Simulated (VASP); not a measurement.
# NaGa (Cmcm) in VASP: a series of runs, part 2 of 2

VASP 6.6.1. The steps go on from the part before.

## (3) Single point, LDA

The input, INCAR:

```
SYSTEM = NaGa
  ALGO = Normal
  EDIFF = 1E-6
  ENCUT = 520
  GGA = CA
  ISIF = 2
  ISMEAR = 1
  LASPH = .TRUE.
  LCHARG = .FALSE.
  LREAL = .FALSE.
  LWAVE = .FALSE.
  NBANDS = 28
  NELM = 100
  PREC = Accurate
  SIGMA = 0.1
```

The input, KPOINTS:

```
k-points
0
G
  5 5 5
  0 0 0
```

The input, POSCAR:

```
NaGa
1.0
    2.9172520000     -4.2979160000      0.0000000000
    2.9172520000      4.2979160000      0.0000000000
    0.0000000000      0.0000000000      4.4988140000
Na Ga
2 2
Direct
    0.6745780001      0.3254219999      0.2500000000
    0.3254219999      0.6745780001      0.7500000000
    0.0526189995      0.9473810005      0.2500000000
    0.9473810005      0.0526189995      0.7500000000
```

Potentials or basis: VASP PAW LDA potentials, release 64 (Na_pv, Ga_d).

Started as:

```
> cat potpaw_LDA.64/Na_pv/POTCAR potpaw_LDA.64/Ga_d/POTCAR > POTCAR
> mpirun -np 1 vasp_std > vasp.out
```

OUTCAR:

```text
SYSTEM = NaGa
   EDIFF = 1E-6
   ENCUT = 520
   GGA = CA
   ISIF = 2
   ISMEAR = 1
   LASPH = .TRUE.
   LREAL = .FALSE.
   NELM = 100
   PREC = Accurate

 ion  position               nearest neighbor table
   1  0.675  0.325  0.250-
   2  0.325  0.675  0.750-
   3  0.053  0.947  0.250-   4 2.42   4 2.42
   4  0.947  0.053  0.750-   3 2.42   3 2.42

  LATTYP: Found a base centered orthorhombic cell.
 ALAT       =     5.8345040000
 B/A-ratio  =     1.4732755346
 C/A-ratio  =     0.7710705143

  Lattice vectors:

 A1 = (   2.9172520000,  -4.2979160000,   0.0000000000)
 A2 = (   2.9172520000,   4.2979160000,   0.0000000000)
 A3 = (   0.0000000000,   0.0000000000,   4.4988140000)

Analysis of symmetry for initial positions (statically):
=====================================================================
 Subroutine PRICEL returns:
 Original cell was already a primitive cell.

 Routine SETGRP: Setting up the symmetry group for a
 base centered orthorhombic supercell.

 Subroutine GETGRP returns: Found  8 space group operations
 (whereof  4 operations were pure point group operations)
 out of a pool of  8 trial point group operations.

The static configuration has the point symmetry C_2h.
 The point group associated with its full space group is D_2h.

Analysis of symmetry for dynamics (positions and initial velocities):
=====================================================================
 Subroutine PRICEL returns:
 Original cell was already a primitive cell.

 Routine SETGRP: Setting up the symmetry group for a
 base centered orthorhombic supercell.

 Subroutine GETGRP returns: Found  8 space group operations
 (whereof  4 operations were pure point group operations)
 out of a pool of  8 trial point group operations.

The dynamic configuration has the point symmetry C_2h.
 The point group associated with its full space group is D_2h.

 Subroutine INISYM returns: Found  8 space group operations
 (whereof  4 operations are pure point group operations),
 and found     1 'primitive' translations

----------------------------------------------------------------------------------------

                                     Primitive cell

  volume of cell :     112.8132

  direct lattice vectors                    reciprocal lattice vectors
     2.917252000 -4.297916000  0.000000000     0.171394175 -0.116335452  0.000000000
     2.917252000  4.297916000  0.000000000     0.171394175  0.116335452  0.000000000
     0.000000000  0.000000000  4.498814000     0.000000000  0.000000000  0.222280806

  length of vectors
     5.194462549  5.194462549  4.498814000     0.207147051  0.207147051  0.222280806

  position of ions in fractional coordinates (direct lattice)
     0.674578000  0.325422000  0.250000000
     0.325422000  0.674578000  0.750000000
     0.052618999  0.947381001  0.250000000
     0.947381001  0.052618999  0.750000000

  ion indices of the primitive-cell ions
   primitive index   ion index
                 1           1
                 2           2
                 3           3
                 4           4

----------------------------------------------------------------------------------------

 KPOINTS: k-points

Automatic generation of k-mesh.
 Grid dimensions read from file:
 generate k-points for:    5    5    5

 Generating k-lattice:

  Cartesian coordinates                     Fractional coordinates (reciprocal lattice)
     0.034278835 -0.023267090  0.000000000     0.200000000 -0.000000000  0.000000000
     0.034278835  0.023267090  0.000000000    -0.000000000  0.200000000  0.000000000
     0.000000000  0.000000000  0.044456161     0.000000000  0.000000000  0.200000000

  Length of vectors
     0.041429410  0.041429410  0.044456161

  Shift w.r.t. Gamma in fractional coordinates (k-lattice)
     0.000000000  0.000000000  0.000000000

 Subroutine IBZKPT returns following result:
 ===========================================

 Found     27 irreducible k-points:

 Following reciprocal coordinates:
            Coordinates               Weight
  0.000000  0.000000  0.000000      1.000000
  0.200000  0.000000  0.000000      4.000000
  0.400000  0.000000  0.000000      4.000000
  0.200000  0.200000  0.000000      2.000000
  0.400000  0.200000  0.000000      4.000000
 -0.400000  0.200000  0.000000      4.000000
[... 16 lines left out ...]
  0.400000  0.200000  0.400000      8.000000
 -0.400000  0.200000  0.400000      8.000000
 [... further k-points ...]
   k-points           NKPTS =     27   k-points in BZ     NKDIM =     27   number of bands    NBANDS=     28
   number of dos      NEDOS =    301   number of ions     NIONS =      4
   total plane-waves  NPLWV =  57600
   dimension x,y,z NGX =    40 NGY =   40 NGZ =   36
   dimension x,y,z NGXF=    80 NGYF=   80 NGZF=   72
   ions per type =               2   2
   NGX,Y,Z   is equivalent  to a cutoff of  12.80, 12.80, 13.30 a.u.
   NGXF,Y,Z  is equivalent  to a cutoff of  25.60, 25.60, 26.61 a.u.
 SYSTEM =  NaGa
   PREC   = accura    normal or accurate (medium, high low for compatibility)
   ISTART =      0    job   : 0-new  1-cont  2-samecut
   ICHARG =      2    charge: 1-file 2-atom 10-const
   ISPIN  =      1    spin polarized calculation?
   LNONCOLLINEAR =      F non collinear calculations
   LSORBIT =      F    spin-orbit coupling
   LASPH  =      T    aspherical Exc in radial PAW
   ENCUT  =  520.0 eV  38.22 Ry    6.18 a.u.   9.66  9.66  8.36*2*pi/ulx,y,z
   NELM   =    100;   NELMIN=  2; NELMDL= -5     # of ELM steps
   EDIFF  = 0.1E-05   stopping-criterion for ELM
   LREAL  =      F    real-space projection
   EDIFFG = 0.1E-04   stopping-criterion for IOM
   NSW    =      0    number of steps for IOM
   IBRION =     -1    ionic relax: 0-MD 1-quasi-New 2-CG
   NFREE  =      0    steps in history (QN), initial steepest desc. (CG)
   ISIF   =      2    stress and relaxation
   ISYM   =      2    0-nonsym 1-usesym 2-fastsym
   POTIM  = 0.5000    time-step for ionic-motion
   TEBEG  =    0.0;   TEEND  =   0.0 temperature during run
   PSTRESS=    0.0 pullay stress
   NELECT =      40.0000    total number of electrons
   NUPDOWN=      -1.0000    fix difference up-down
   EMIN   =  10.00;   EMAX   =-10.00  energy-range for DOS
   EFERMI =   0.00;   METHOD = LEGACY
   ISMEAR =     1;   SIGMA  =   0.10  broadening in eV -4-tet -1-fermi 0-gaus
   EFERMI_NEDOS =   21; number of points for ismear=-14 and -15
   IALGO  =     38    algorithm
   IMIX   =      4    mixing-type and parameters
     AMIX     =   0.40;   BMIX     =  1.00
     AMIX_MAG =   1.60;   BMIX_MAG =  1.00
  volume/ion in A,a.u.               =      28.20       190.33
  Fermi-wavevector in a.u.,A,eV,Ry     =   1.158710  2.189645 18.267311  1.342610
  Thomas-Fermi vector in A             =   2.295310
   LORBIT       =      0    0 simple, 1 ext, 2 COOP (PROOUT), +10 PAW based schemes
   GGA     = CA    functional components
   LHFCALC =     F    Hartree Fock is set to
   AEXX    =    0.0000 exact exchange contribution
   IVDW    =     0    specifies the selected vdW correction
   LEPSILON=     F    determine dielectric tensor
   LRPA    =     F    only Hartree local field effects (RPA)
 non-spin polarized calculation
 Methfessel and Paxton  Order N= 1 SIGMA  =   0.10
  energy-cutoff  :      520.00
  volume of cell :      112.81
 maximum number of plane-waves:      3058
   NGX = 19   NGY = 19   NGZ = 17

 number of electron      39.9999996 magnetization

 Free energy of the ion-electron system (eV)
  ---------------------------------------------------
  ext. energy  EPLUGINS =         0.00000000
  ---------------------------------------------------
  free energy    TOTEN  =        -9.93312235 eV

  energy without entropy =       -9.93219488  energy(sigma->0) =       -9.93281319

 E-fermi :   1.2957     XC(G=0):  -8.2641

 val. band max:        1.2589291610   @ k =   0.4000   0.2000   0.4000
 cond. band min:       1.3328522149   @ k =  -0.4000   0.2000   0.4000
 fundamental gap:      0.0739230539
 Fermi energy:         1.2956990629

 k-point     1 :       0.0000    0.0000    0.0000
  band No.  band energies     occupation
      1     -23.1241      2.00000
      2     -23.1240      2.00000
      3     -23.1159      2.00000
      4     -23.1126      2.00000
      5     -23.1120      2.00000
      6     -23.1050      2.00000
[... 733 lines left out ...]
     27       8.0850      0.00000
     28       8.8243      0.00000

 [... further k-points ...]

------------------------ aborting loop because EDIFF is reached ----------------------------------------

  FORCE on cell =-STRESS in cart. coord.  units (eV):
  Direction    XX          YY          ZZ          XY          YZ          ZX
  --------------------------------------------------------------------------------------
  -------------------------------------------------------------------------------------
  Total       -1.3454765     -1.4810200     -1.8619476      0.0000000      0.0000000      0.0000000
  in kB      -19.1085091    -21.0335021    -26.4434505      0.0000000      0.0000000      0.0000000
  external PRESSURE =     -22.1951539 kB  Pullay stress =       0.0000000 kB

 VOLUME and BASIS-vectors are now :
 -----------------------------------------------------------------------------
  energy-cutoff  :      520.00
  volume of cell :      112.81
      direct lattice vectors                 reciprocal lattice vectors
     2.917252000 -4.297916000  0.000000000     0.171394175 -0.116335452  0.000000000
     2.917252000  4.297916000  0.000000000     0.171394175  0.116335452  0.000000000
     0.000000000  0.000000000  4.498814000     0.000000000  0.000000000  0.222280806

 POSITION                                       TOTAL-FORCE (eV/Angst)
 -----------------------------------------------------------------------------------
      2.91725     -1.50064      1.12470         0.000000     -0.094424      0.000000
      2.91725      1.50064      3.37411         0.000000      0.094424      0.000000
      2.91725      3.84561      1.12470         0.000000      0.093966      0.000000
      2.91725     -3.84561      3.37411         0.000000     -0.093966     -0.000000
 -----------------------------------------------------------------------------------
    total drift:                                0.000000     -0.000000      0.000000

  FREE ENERGIE OF THE ION-ELECTRON SYSTEM (eV)
  ---------------------------------------------------
  free  energy   TOTEN  =        -9.9331223480 eV

  energy  without entropy=       -9.9321948809  energy(sigma->0) =       -9.93281319
```

stdout:

```text
POSCAR found type information on POSCAR NaGa
 POSCAR found :  2 types and       4 ions
 scaLAPACK will be used
 LDA part: xc-table for (Slater(with rela. corr.)+CA(PZ))
 , standard interpolation
 POSCAR, INCAR and KPOINTS ok, starting setup
 FFT: planning ... GRIDC
 FFT: planning ... GRID_SOFT
 FFT: planning ... GRID
 WAVECAR not read
 entering main loop
```

Wall time 56 s (1 thread of Intel Xeon 6975P-C, shared host); peak memory 0.23 GiB.

What came out:

| Quantity | Value |
| --- | --- |
| Free energy | -9.9331 eV |
| Pressure | -2.2 GPa |
| Largest force | 0.094 eV/Å |
| Band gap on the k mesh | zero (bands 20 and 21 overlap by 0.88 eV) |

Forces on the atoms (eV/Å):
```
Na   0.000 -0.094  0.000
Na   0.000  0.094  0.000
Ga   0.000  0.094  0.000
Ga   0.000 -0.094  0.000
```

Stress tensor (GPa, compression positive):
```
-1.91  0.00  0.00
 0.00 -2.10  0.00
 0.00  0.00 -2.64
```

## (4) Single point, PBEsol

The input, INCAR:

```
PREC = Accurate
ENCUT = 520
EDIFF = 1E-6
ISMEAR = 1
SIGMA = 0.1
LREAL = F
LASPH = T
NELM = 60
ALGO = Normal
ISIF = 2
LWAVE = F
LCHARG = T
GGA = PS
LELF = T
LVHAR = T
NBANDS = 28
```

The input, KPOINTS:

```
regular mesh
0
Gamma
  5 5 5
```

POSCAR is that of step 3.

Potentials or basis: VASP PAW PBE potentials, release 64 (Na_pv, Ga_d).

Started as:

```
> cat potpaw_PBE.64/Na_pv/POTCAR potpaw_PBE.64/Ga_d/POTCAR > POTCAR
> mpirun -np 1 vasp_std > vasp.out
```

Run time: 63 s. Hardware: 1 thread of Intel Xeon 6975P-C, shared host; peak memory 0.26 GiB.

Results (log left out):

```
Free energy            : -9.3364 eV
Pressure               : -1.1 GPa
Largest force          : 0.062 eV/Å
Band gap on the k mesh : zero (bands 20 and 21 overlap by 0.87 eV)
```

Forces in eV/Å, atoms in the order of the input:
```
Na   0.000 -0.062  0.000
Na   0.000  0.062  0.000
Ga   0.000  0.044  0.000
Ga   0.000 -0.044  0.000
```

Stress tensor (GPa, compression positive):
```
-0.84  0.00  0.00
 0.00 -1.10  0.00
 0.00  0.00 -1.23
```

Levels at points of the mesh, in eV from the Fermi level:
| k point | band 18 | band 19 | band 20 | band 21 | band 22 | band 23 |
| --- | --- | --- | --- | --- | --- | --- |
| (0.00, 0.00, 0.00) | -1.81 | -0.83 | -0.52 | 0.27 | 1.30 | 2.19 |

Caveat: the PAW data sets were made with another functional, which shifts forces and pressure a little.

## (5) Summary

```csv
level,potentials or basis,gap on the mesh (eV),pressure (GPa),largest force (eV/Å)
BLYP,"VASP PAW PBE potentials, release 64 (Na_pv, Ga_d)",none,0.9,0.23
LDA,"VASP PAW LDA potentials, release 64 (Na_pv, Ga_d)",none,-2.2,0.09
PBEsol,"VASP PAW PBE potentials, release 64 (Na_pv, Ga_d)",none,-1.1,0.06
```

Alike in all rows: task single point; no spin polarisation; cell as given; k mesh 5 × 5 × 5; cutoff (eV) 520; smearing methfessel-paxton 0.1 eV.

Caveats: the PAW data sets were made with another functional, which shifts forces and pressure a little (at least some runs).

Absolute energies hang on the potentials; compare differences alone.
